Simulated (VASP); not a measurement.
# YSe in VASP: further runs

Runs on YSe. Level: PBEsol. Tasks: single point.

Everything below comes from runs of VASP 6.6.1. Logs are shortened: lines on timing, memory, paths and dates and some standing lists are left out, and cuts for length are marked.

## Step 1: The cell of the first run

The structure is cubic, space group Fm-3m (No. 225). Conventional cell: a = 5.463 Å, b = 5.463 Å, c = 5.463 Å, α = 90.00°, β = 90.00°, γ = 90.00°. Y (site symmetry m-3m) has 6 Se at 2.73 Å within 3.6 Å. Se (site symmetry m-3m) has 6 Y at 2.73 Å within 3.6 Å.

## Step 2: Single point, PBEsol (strain -0.050 along x and y, -0.050 along z)

INCAR

```
ALGO     = Normal         # electronic algorithm
EDIFF    = 1E-6           # SCF threshold, eV
ENCUT    = 500            # plane-wave cutoff, eV
GGA      = PS             # functional
GGA_COMPAT= F            
ISIF     = 2              # what is computed and relaxed
ISMEAR   = 0              # smearing method
LASPH    = T              # aspherical terms in the spheres
LCHARG   = T              # write CHGCAR
LELF     = T              # ELF
LREAL    = F              # projectors in reciprocal space
LVHAR    = T            
LWAVE    = F              # write WAVECAR
NBANDS   = 16             # bands
NELM     = 120            # most SCF steps
PREC     = Accurate       # precision mode
SIGMA    = 0.15           # smearing width, eV
```

KPOINTS

```
k-points
0
Gamma
  14 14 14
```

POSCAR

```
YSe
1.0
    0.0000000000      2.7312500000      2.7312500000
    2.7312500000      0.0000000000      2.7312500000
    2.7312500000      2.7312500000      0.0000000000
Y Se
1 1
Direct
    0.0000000000      0.0000000000      0.0000000000
    0.5000000000      0.5000000000      0.5000000000
```

Potentials or basis: VASP PAW PBE potentials, release 64 (Y_sv, Se).

On the command line:

```console
> cat potpaw_PBE.64/Y_sv/POTCAR potpaw_PBE.64/Se/POTCAR > POTCAR
> mpirun -np 1 vasp_std > vasp.out
```

OUTCAR:

```text
EDIFF = 1E-6
   ENCUT = 500
   GGA = PS
   ISIF = 2
   ISMEAR = 0
   LASPH = T
   LREAL = F
   NELM = 120
   PREC = Accurate

 ion  position               nearest neighbor table
   1  0.000  0.000  0.000-   2 2.73   2 2.73   2 2.73   2 2.73   2 2.73   2 2.73
   2  0.500  0.500  0.500-   1 2.73   1 2.73   1 2.73   1 2.73   1 2.73   1 2.73

  LATTYP: Found a face centered cubic cell.
 ALAT       =     5.4625000000

  Lattice vectors:

 A1 = (   0.0000000000,   2.7312500000,   2.7312500000)
 A2 = (   2.7312500000,   0.0000000000,   2.7312500000)
 A3 = (   2.7312500000,   2.7312500000,   0.0000000000)

Analysis of symmetry for initial positions (statically):
=====================================================================
 Subroutine PRICEL returns:
 Original cell was already a primitive cell.

 Routine SETGRP: Setting up the symmetry group for a
 face centered cubic supercell.

 Subroutine GETGRP returns: Found 48 space group operations
 (whereof 48 operations were pure point group operations)
 out of a pool of 48 trial point group operations.

The static configuration has the point symmetry O_h .

Analysis of symmetry for dynamics (positions and initial velocities):
=====================================================================
 Subroutine PRICEL returns:
 Original cell was already a primitive cell.

 Routine SETGRP: Setting up the symmetry group for a
 face centered cubic supercell.

 Subroutine GETGRP returns: Found 48 space group operations
 (whereof 48 operations were pure point group operations)
 out of a pool of 48 trial point group operations.

The dynamic configuration has the point symmetry O_h .

 Subroutine INISYM returns: Found 48 space group operations
 (whereof 48 operations are pure point group operations),
 and found     1 'primitive' translations

----------------------------------------------------------------------------------------

                                     Primitive cell

  volume of cell :      40.7488

  direct lattice vectors                    reciprocal lattice vectors
     0.000000000  2.731250000  2.731250000    -0.183066362  0.183066362  0.183066362
     2.731250000  0.000000000  2.731250000     0.183066362 -0.183066362  0.183066362
     2.731250000  2.731250000  0.000000000     0.183066362  0.183066362 -0.183066362

  length of vectors
     3.862570792  3.862570792  3.862570792     0.317080239  0.317080239  0.317080239

  position of ions in fractional coordinates (direct lattice)
     0.000000000  0.000000000  0.000000000
     0.500000000  0.500000000  0.500000000

  ion indices of the primitive-cell ions
   primitive index   ion index
                 1           1
                 2           2

----------------------------------------------------------------------------------------

 KPOINTS: k-points

Automatic generation of k-mesh.
 Grid dimensions read from file:
 generate k-points for:   14   14   14

 Generating k-lattice:

  Cartesian coordinates                     Fractional coordinates (reciprocal lattice)
    -0.013076169  0.013076169  0.013076169     0.071428571  0.000000000  0.000000000
     0.013076169 -0.013076169  0.013076169     0.000000000  0.071428571  0.000000000
     0.013076169  0.013076169 -0.013076169     0.000000000  0.000000000  0.071428571

  Length of vectors
     0.022648589  0.022648589  0.022648589

  Shift w.r.t. Gamma in fractional coordinates (k-lattice)
     0.000000000  0.000000000  0.000000000

 Subroutine IBZKPT returns following result:
 ===========================================

 Found    104 irreducible k-points:

 Following reciprocal coordinates:
            Coordinates               Weight
  0.000000  0.000000  0.000000      1.000000
  0.071429  0.000000  0.000000      8.000000
  0.142857  0.000000  0.000000      8.000000
  0.214286  0.000000  0.000000      8.000000
  0.285714  0.000000  0.000000      8.000000
  0.357143  0.000000  0.000000      8.000000
[... 16 lines left out ...]
  0.214286  0.142857  0.000000     24.000000
  0.285714  0.142857  0.000000     24.000000
 [... further k-points ...]
   k-points           NKPTS =    104   k-points in BZ     NKDIM =    104   number of bands    NBANDS=     16
   number of dos      NEDOS =    301   number of ions     NIONS =      2
   total plane-waves  NPLWV =  21952
   dimension x,y,z NGX =    28 NGY =   28 NGZ =   28
   dimension x,y,z NGXF=    56 NGYF=   56 NGZF=   56
   ions per type =               1   1
   NGX,Y,Z   is equivalent  to a cutoff of  12.05, 12.05, 12.05 a.u.
   NGXF,Y,Z  is equivalent  to a cutoff of  24.10, 24.10, 24.10 a.u.
 SYSTEM =  unknown system
   PREC   = accura    normal or accurate (medium, high low for compatibility)
   ISTART =      0    job   : 0-new  1-cont  2-samecut
   ICHARG =      2    charge: 1-file 2-atom 10-const
   ISPIN  =      1    spin polarized calculation?
   LNONCOLLINEAR =      F non collinear calculations
   LSORBIT =      F    spin-orbit coupling
[... 26 lines left out ...]
  Thomas-Fermi vector in A             =   2.358380
   LORBIT       =      0    0 simple, 1 ext, 2 COOP (PROOUT), +10 PAW based schemes
   GGA     = PS    functional components
   LHFCALC =     F    Hartree Fock is set to
   AEXX    =    0.0000 exact exchange contribution
   IVDW    =     0    specifies the selected vdW correction
   LEPSILON=     F    determine dielectric tensor
   LRPA    =     F    only Hartree local field effects (RPA)
 non-spin polarized calculation
 Gauss-broadening in eV      SIGMA  =   0.15
  energy-cutoff  :      500.00
  volume of cell :       40.75
 maximum number of plane-waves:      1056
   NGX = 15   NGY = 15   NGZ = 15

 number of electron      16.9999998 magnetization

 Free energy of the ion-electron system (eV)
  ---------------------------------------------------
  ext. energy  EPLUGINS =         0.00000000
  ---------------------------------------------------
  free energy    TOTEN  =       -14.17990828 eV

  energy without entropy =      -14.16863653  energy(sigma->0) =      -14.17427241

 E-fermi :   6.9385     XC(G=0): -11.0204

 val. band max:        6.9374290623   @ k =   0.3571   0.1429   0.0714
 cond. band min:       6.9488396898   @ k =   0.5000   0.2857   0.1429
 fundamental gap:      0.0114106276
 Fermi energy:         6.9384948625

 k-point     1 :       0.0000    0.0000    0.0000
  band No.  band energies     occupation
      1     -36.1044      2.00000
      2     -16.1234      2.00000
      3     -16.1234      2.00000
      4     -16.1234      2.00000
      5      -8.6760      2.00000
      6       4.0964      2.00000
[... 8 lines left out ...]
     15      13.2169      0.00000
     16      20.6106      0.00000

 k-point     2 :       0.0714    0.0000    0.0000
  band No.  band energies     occupation
      1     -36.1027      2.00000
      2     -16.1536      2.00000
      3     -16.1248      2.00000
      4     -16.1248      2.00000
      5      -8.6041      2.00000
      6       3.6742      2.00000
[... 8 lines left out ...]
     15      13.4781      0.00000
     16      19.7491      0.00000

 k-point     3 :       0.1429    0.0000    0.0000
  band No.  band energies     occupation
      1     -36.0977      2.00000
      2     -16.2363      2.00000
      3     -16.1288      2.00000
      4     -16.1288      2.00000
      5      -8.4006      2.00000
      6       2.7823      2.00000
[... 8 lines left out ...]
     15      14.1810      0.00000
     16      18.3794      0.00000

 k-point     4 :       0.2143    0.0000    0.0000
  band No.  band energies     occupation
      1     -36.0906      2.00000
      2     -16.3511      2.00000
      3     -16.1345      2.00000
      4     -16.1345      2.00000
      5      -8.0987      2.00000
      6       1.8108      2.00000
[... 8 lines left out ...]
     15      14.9635      0.00000
     16      17.4755      0.00000
[... 324 lines left out ...]
 k-point    22 :       0.1429    0.1429    0.0000
  band No.  band energies     occupation
      1     -36.0955      2.00000
      2     -16.2272      2.00000
      3     -16.1510      2.00000
      4     -16.1510      2.00000
      5      -8.3452      2.00000
      6       2.1826      2.00000
[... 8 lines left out ...]
     15      14.4792      0.00000
     16      18.2623      0.00000

 k-point    23 :       0.2143    0.1429    0.0000
  band No.  band energies     occupation
      1     -36.0902      2.00000
      2     -16.2973      2.00000
      3     -16.1634      2.00000
      4     -16.1574      2.00000
      5      -8.1625      2.00000
      6       1.6336      2.00000
[... 8 lines left out ...]
     15      15.1635      0.00000
     16      17.0768      0.00000

 k-point    24 :       0.2857    0.1429    0.0000
  band No.  band energies     occupation
      1     -36.0832      2.00000
      2     -16.3944      2.00000
      3     -16.1736      2.00000
      4     -16.1631      2.00000
      5      -7.9142      2.00000
      6       1.1113      2.00000
[... 8 lines left out ...]
     15      15.4896      0.00000
     16      16.3982      0.00000

 [... further k-points ...]

------------------------ aborting loop because EDIFF is reached ----------------------------------------

  FORCE on cell =-STRESS in cart. coord.  units (eV):
  Direction    XX          YY          ZZ          XY          YZ          ZX
  --------------------------------------------------------------------------------------
  -------------------------------------------------------------------------------------
  Total        3.5731687      3.5731687      3.5731687      0.0000000      0.0000000      0.0000000
  in kB      140.4914007    140.4914007    140.4914007      0.0000000      0.0000000      0.0000000
  external PRESSURE =     140.4914007 kB  Pullay stress =       0.0000000 kB

 VOLUME and BASIS-vectors are now :
 -----------------------------------------------------------------------------
  energy-cutoff  :      500.00
  volume of cell :       40.75
      direct lattice vectors                 reciprocal lattice vectors
     0.000000000  2.731250000  2.731250000    -0.183066362  0.183066362  0.183066362
     2.731250000  0.000000000  2.731250000     0.183066362 -0.183066362  0.183066362
     2.731250000  2.731250000  0.000000000     0.183066362  0.183066362 -0.183066362

 POSITION                                       TOTAL-FORCE (eV/Angst)
 -----------------------------------------------------------------------------------
      0.00000      0.00000      0.00000         0.000000     -0.000000      0.000000
      2.73125      2.73125      2.73125        -0.000000      0.000000     -0.000000
 -----------------------------------------------------------------------------------
    total drift:                                0.000000      0.000000      0.000000

  FREE ENERGIE OF THE ION-ELECTRON SYSTEM (eV)
  ---------------------------------------------------
  free  energy   TOTEN  =       -14.1799082827 eV

  energy  without entropy=      -14.1686365286  energy(sigma->0) =      -14.17427241
```

It took 43 s on 1 thread of Intel Xeon Platinum 8488C (Sapphire Rapids), shared host; peak memory 0.22 GiB.

What came out:

```yaml
Free_energy: -14.1799 eV
Pressure: 14.0 GPa
Band_gap_on_the_k_mesh: zero (an odd number of electrons rules out a gap without spin polarisation)
```

Caveat: the cell differs from its parent crystal (strain -0.050 along x and y, -0.050 along z); the cell stands under pressure; the PAW data sets were made with another functional, which shifts forces and pressure a little.

## Step 3: Single point, PBEsol (strain -0.025 along x and y, -0.025 along z)

INCAR

```
PREC = Accurate
ENCUT = 500
EDIFF = 1E-6
ISMEAR = 0
SIGMA = 0.15
LREAL = False
LASPH = True
NELM = 120
ALGO = Normal
ISIF = 2
LWAVE = False
LCHARG = True
GGA = PS
LELF = True
LVHAR = True
NBANDS = 16
GGA_COMPAT = False
```

KPOINTS

```
Automatic mesh
0
Gamma
  14 14 14
```

POSCAR

```
YSe
1.0
    0.0000000000      2.8031250000      2.8031250000
    2.8031250000      0.0000000000      2.8031250000
    2.8031250000      2.8031250000      0.0000000000
Y Se
1 1
Direct
    0.0000000000      0.0000000000      0.0000000000
    0.5000000000      0.5000000000      0.5000000000
```

Potentials or basis: VASP PAW PBE potentials, release 64 (Y_sv, Se).

On the command line:

```console
> cat potpaw_PBE.64/Y_sv/POTCAR potpaw_PBE.64/Se/POTCAR > POTCAR
> mpirun -np 1 vasp_std > vasp.out
```

Run time: 59 s. Hardware: 1 thread of Intel Xeon Platinum 8488C (Sapphire Rapids), shared host; peak memory 0.24 GiB.

It converged, with:

```
Free energy            : -14.3636 eV
Pressure               : 4.4 GPa
Band gap on the k mesh : zero (an odd number of electrons rules out a gap without spin polarisation)
```

Levels at points of the mesh, in eV from the Fermi level:
```
           k point  band 7  band 8  band 9  band 10  band 11  band 12
(0.00, 0.00, 0.00)   -2.93   -2.93   -0.26    -0.26    -0.26     0.61
(0.50, 0.00, 0.00)   -5.01   -5.01    1.84     2.51     2.51     2.63
(0.50, 0.50, 0.00)   -3.83   -3.83   -2.36     1.82     2.85     3.49
```

Caveat: the cell differs from its parent crystal (strain -0.025 along x and y, -0.025 along z); the cell stands under pressure; the PAW data sets were made with another functional, which shifts forces and pressure a little.

## Step 4: Single point, PBEsol (strain +0.025 along x and y, +0.025 along z)

INCAR

```
SYSTEM = YSe
ALGO = Normal ; EDIFF = 1E-6
ENCUT = 500 ; GGA = PS
GGA_COMPAT = .False. ; ISIF = 2
ISMEAR = 0 ; LASPH = .True.
LCHARG = .False. ; LREAL = .False.
LWAVE = .False. ; NBANDS = 16
NELM = 120 ; PREC = Accurate
SIGMA = 0.15
```

KPOINTS

```
k-points
0
Gamma
  14 14 14
  0 0 0
```

POSCAR

```
YSe
1.0
    0.0000000000      2.9468750000      2.9468750000
    2.9468750000      0.0000000000      2.9468750000
    2.9468750000      2.9468750000      0.0000000000
Y Se
1 1
Direct
    0.0000000000      0.0000000000      0.0000000000
    0.5000000000      0.5000000000      0.5000000000
```

On the command line:

```console
> cat potpaw_PBE.64/Y_sv/POTCAR potpaw_PBE.64/Se/POTCAR > POTCAR
> mpirun -np 1 vasp_std > vasp.out
```

It took 65 s on 1 thread of Intel Xeon Platinum 8488C (Sapphire Rapids), shared host; peak memory 0.24 GiB.

It converged, with:

- Free energy: -14.2655 eV
- Pressure: -7.2 GPa
- Band gap on the k mesh: zero (an odd number of electrons rules out a gap without spin polarisation)

Levels at points of the mesh, in eV from the Fermi level:
```tsv
k point	band 5	band 6	band 7	band 8	band 9	band 10	band 11	band 12	band 13	band 14
(0.00, 0.00, 0.00)	-14.88	-3.02	-3.02	-3.02	-0.17	-0.17	-0.17	0.14	0.52	0.52
(0.50, 0.00, 0.00)	-14.03	-6.55	-4.65	-4.65	1.52	2.05	2.05	2.08	5.16	5.16
(0.50, 0.50, 0.00)	-14.35	-5.34	-3.84	-3.84	-1.93	1.50	1.95	2.84	2.84	2.92
```

Caveat: the cell differs from its parent crystal (strain +0.025 along x and y, +0.025 along z); the cell stands under tension; the PAW data sets were made with another functional, which shifts forces and pressure a little.

## Step 5: Single point, PBEsol (strain +0.050 along x and y, +0.050 along z)

Edit INCAR of step 4 so:

```diff
@@ -5,3 +5,4 @@
 ISMEAR = 0 ; LASPH = .True.
-LCHARG = .False. ; LREAL = .False.
+LCHARG = .True. ; LELF = .True.
+LREAL = .False. ; LVHAR = .True.
 LWAVE = .False. ; NBANDS = 16
```

KPOINTS is that of step 4.

POSCAR

```
YSe
1.0
    0.0000000000      3.0187500000      3.0187500000
    3.0187500000      0.0000000000      3.0187500000
    3.0187500000      3.0187500000      0.0000000000
Y Se
1 1
Direct
    0.0000000000      0.0000000000      0.0000000000
    0.5000000000      0.5000000000      0.5000000000
```

On the command line:

```console
> cat potpaw_PBE.64/Y_sv/POTCAR potpaw_PBE.64/Se/POTCAR > POTCAR
> mpirun -np 1 vasp_std > vasp.out
```

Run time: 48 s. Hardware: 1 thread of Intel Xeon Platinum 8488C (Sapphire Rapids), shared host; peak memory 0.25 GiB.

It converged, with:

| Property | Result |
| --- | --- |
| Free energy | -14.0530 eV |
| Pressure | -10.3 GPa |
| Band gap on the k mesh | zero (an odd number of electrons rules out a gap without spin polarisation) |

Levels at points of the mesh, in eV from the Fermi level:
```tsv
k point	band 7	band 8	band 9	band 10	band 11	band 12
(0.00, 0.00, 0.00)	-3.01	-3.01	-0.26	-0.13	-0.13	-0.13
(0.50, 0.00, 0.00)	-4.47	-4.47	1.39	1.85	1.86	1.86
(0.50, 0.50, 0.00)	-3.80	-3.80	-1.74	1.37	1.58	2.54
```

Caveat: the cell differs from its parent crystal (strain +0.050 along x and y, +0.050 along z); the cell stands under tension; the PAW data sets were made with another functional, which shifts forces and pressure a little.

## Step 6: Single point, PBEsol (strain -0.050 along x and y, -0.025 along z)

INCAR

```
PREC = Accurate
ENCUT = 500
EDIFF = 1E-6
ISMEAR = 0
SIGMA = 0.15
LREAL = False
LASPH = True
NELM = 120
ALGO = Normal
ISIF = 2
LWAVE = False
LCHARG = False
GGA = PS
NBANDS = 16
GGA_COMPAT = False
```

KPOINTS

```
Automatic mesh
0
Gamma
  14 14 14
```

POSCAR

```
YSe
1.0
    0.0000000000      2.7312500000      2.8031250000
    2.7312500000      0.0000000000      2.8031250000
    2.7312500000      2.7312500000      0.0000000000
Y Se
1 1
Direct
    0.0000000000      0.0000000000      0.0000000000
    0.5000000000      0.5000000000      0.5000000000
```

Potentials or basis: VASP PAW PBE potentials, release 64 (Y_sv, Se).

On the command line:

```console
> cat potpaw_PBE.64/Y_sv/POTCAR potpaw_PBE.64/Se/POTCAR > POTCAR
> mpirun -np 1 vasp_std > vasp.out
```

Wall time 2 min (1 thread of Intel Xeon Platinum 8488C (Sapphire Rapids), shared host); peak memory 0.32 GiB.

It converged, with:

- Free energy: -14.2444 eV
- Pressure: 10.7 GPa
- Band gap on the k mesh: zero (an odd number of electrons rules out a gap without spin polarisation)

Stress tensor (GPa, compression positive):
```
13.23  0.00  0.00
 0.00 13.23  0.00
 0.00  0.00  5.61
```

Levels at points of the mesh, in eV from the Fermi level:
| k point | band 5 | band 6 | band 7 | band 8 | band 9 | band 10 | band 11 | band 12 | band 13 | band 14 |
| --- | --- | --- | --- | --- | --- | --- | --- | --- | --- | --- |
| (0.00, 0.00, 0.00) | -15.54 | -2.95 | -2.84 | -2.84 | -0.47 | -0.21 | -0.21 | 0.49 | 0.71 | 1.68 |
| (0.50, 0.00, 0.00) | -14.03 | -7.29 | -5.15 | -5.14 | 1.96 | 2.63 | 2.72 | 2.86 | 5.93 | 6.21 |
| (0.50, 0.50, 0.00) | -14.84 | -5.63 | -3.71 | -3.71 | -2.52 | 1.88 | 3.26 | 3.75 | 3.75 | 4.24 |
| (0.50, 0.00, 0.50) | -14.82 | -5.45 | -3.86 | -3.81 | -2.52 | 1.94 | 3.21 | 3.61 | 3.82 | 4.35 |

Caveat: the cell differs from its parent crystal (strain -0.050 along x and y, -0.025 along z); the stress differs along the axes, from 6 to 13 GPa; the PAW data sets were made with another functional, which shifts forces and pressure a little.

## Step 7: Summary

| cell | gap on the mesh (eV) | pressure (GPa) |
| --- | --- | --- |
| a = 3.863 Å, angles 60.0°, 2 atoms | none | 14.0 |
| a = 3.964 Å, angles 60.0°, 2 atoms | none | 4.4 |
| a = 4.168 Å, angles 60.0°, 2 atoms | none | -7.2 |
| a = 4.269 Å, angles 60.0°, 2 atoms | none | -10.3 |
| a = 3.914, b = 3.914, c = 3.863 Å, angles 60.4, 60.4, 59.1°, 2 atoms | none | 10.7 |

Alike in all rows: task single point; level PBEsol; potentials or basis VASP PAW PBE potentials, release 64 (Y_sv, Se); no spin polarisation; k mesh 14 × 14 × 14; cutoff (eV) 500; smearing gaussian 0.15 eV.

Caveats: the PAW data sets were made with another functional, which shifts forces and pressure a little; the cell stands under pressure (at least some runs); the cell stands under tension (at least some runs); the stress differs along the axes, from 6 to 13 GPa (at least some runs).

Absolute energies hang on the potentials; compare differences alone.
